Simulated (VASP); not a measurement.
Ti, 1 atom in the cell. Symmetry: Fm-3m, No. 225, cubic system. The conventional cell has a = 4.093 Å, b = 4.093 Å, c = 4.093 Å, α = 90.00°, β = 90.00°, γ = 90.00°. Ti (site symmetry m-3m) is surrounded by 12 Ti at 2.89 Å. This isn't the form of Ti at room conditions, which is hcp.

```yaml
Program: VASP 6.6.1
Task: phonons
Functional: PBE
Potentials_or_basis: VASP PAW PBE potentials, release 64 (Ti_sv)
Cutoff: 520 eV
k_mesh: 20 × 20 × 20
Occupations: fermi-dirac, width 0.15 eV
Spin: no spin polarisation
Dipole_correction: no
Further_INCAR_settings: ALGO = Normal; EDIFF = 1e-08; IBRION = 8; NSW = 1
```

Potentials or basis: VASP PAW PBE potentials, release 64 (Ti_sv).

Command:

```sh
$ cat potpaw_PBE.64/Ti_sv/POTCAR > POTCAR
$ mpirun -np 1 vasp_std > vasp.out
```

Hardware: 1 thread of Intel Xeon 6975P-C, on a shared host.

Problem. How long does it take, and how much memory?

Solution. Run time: 5.1 min on 1 thread of Intel Xeon 6975P-C, on a shared host, peak memory 0.35 GiB. Counts: scf iterations 48, k points 256.
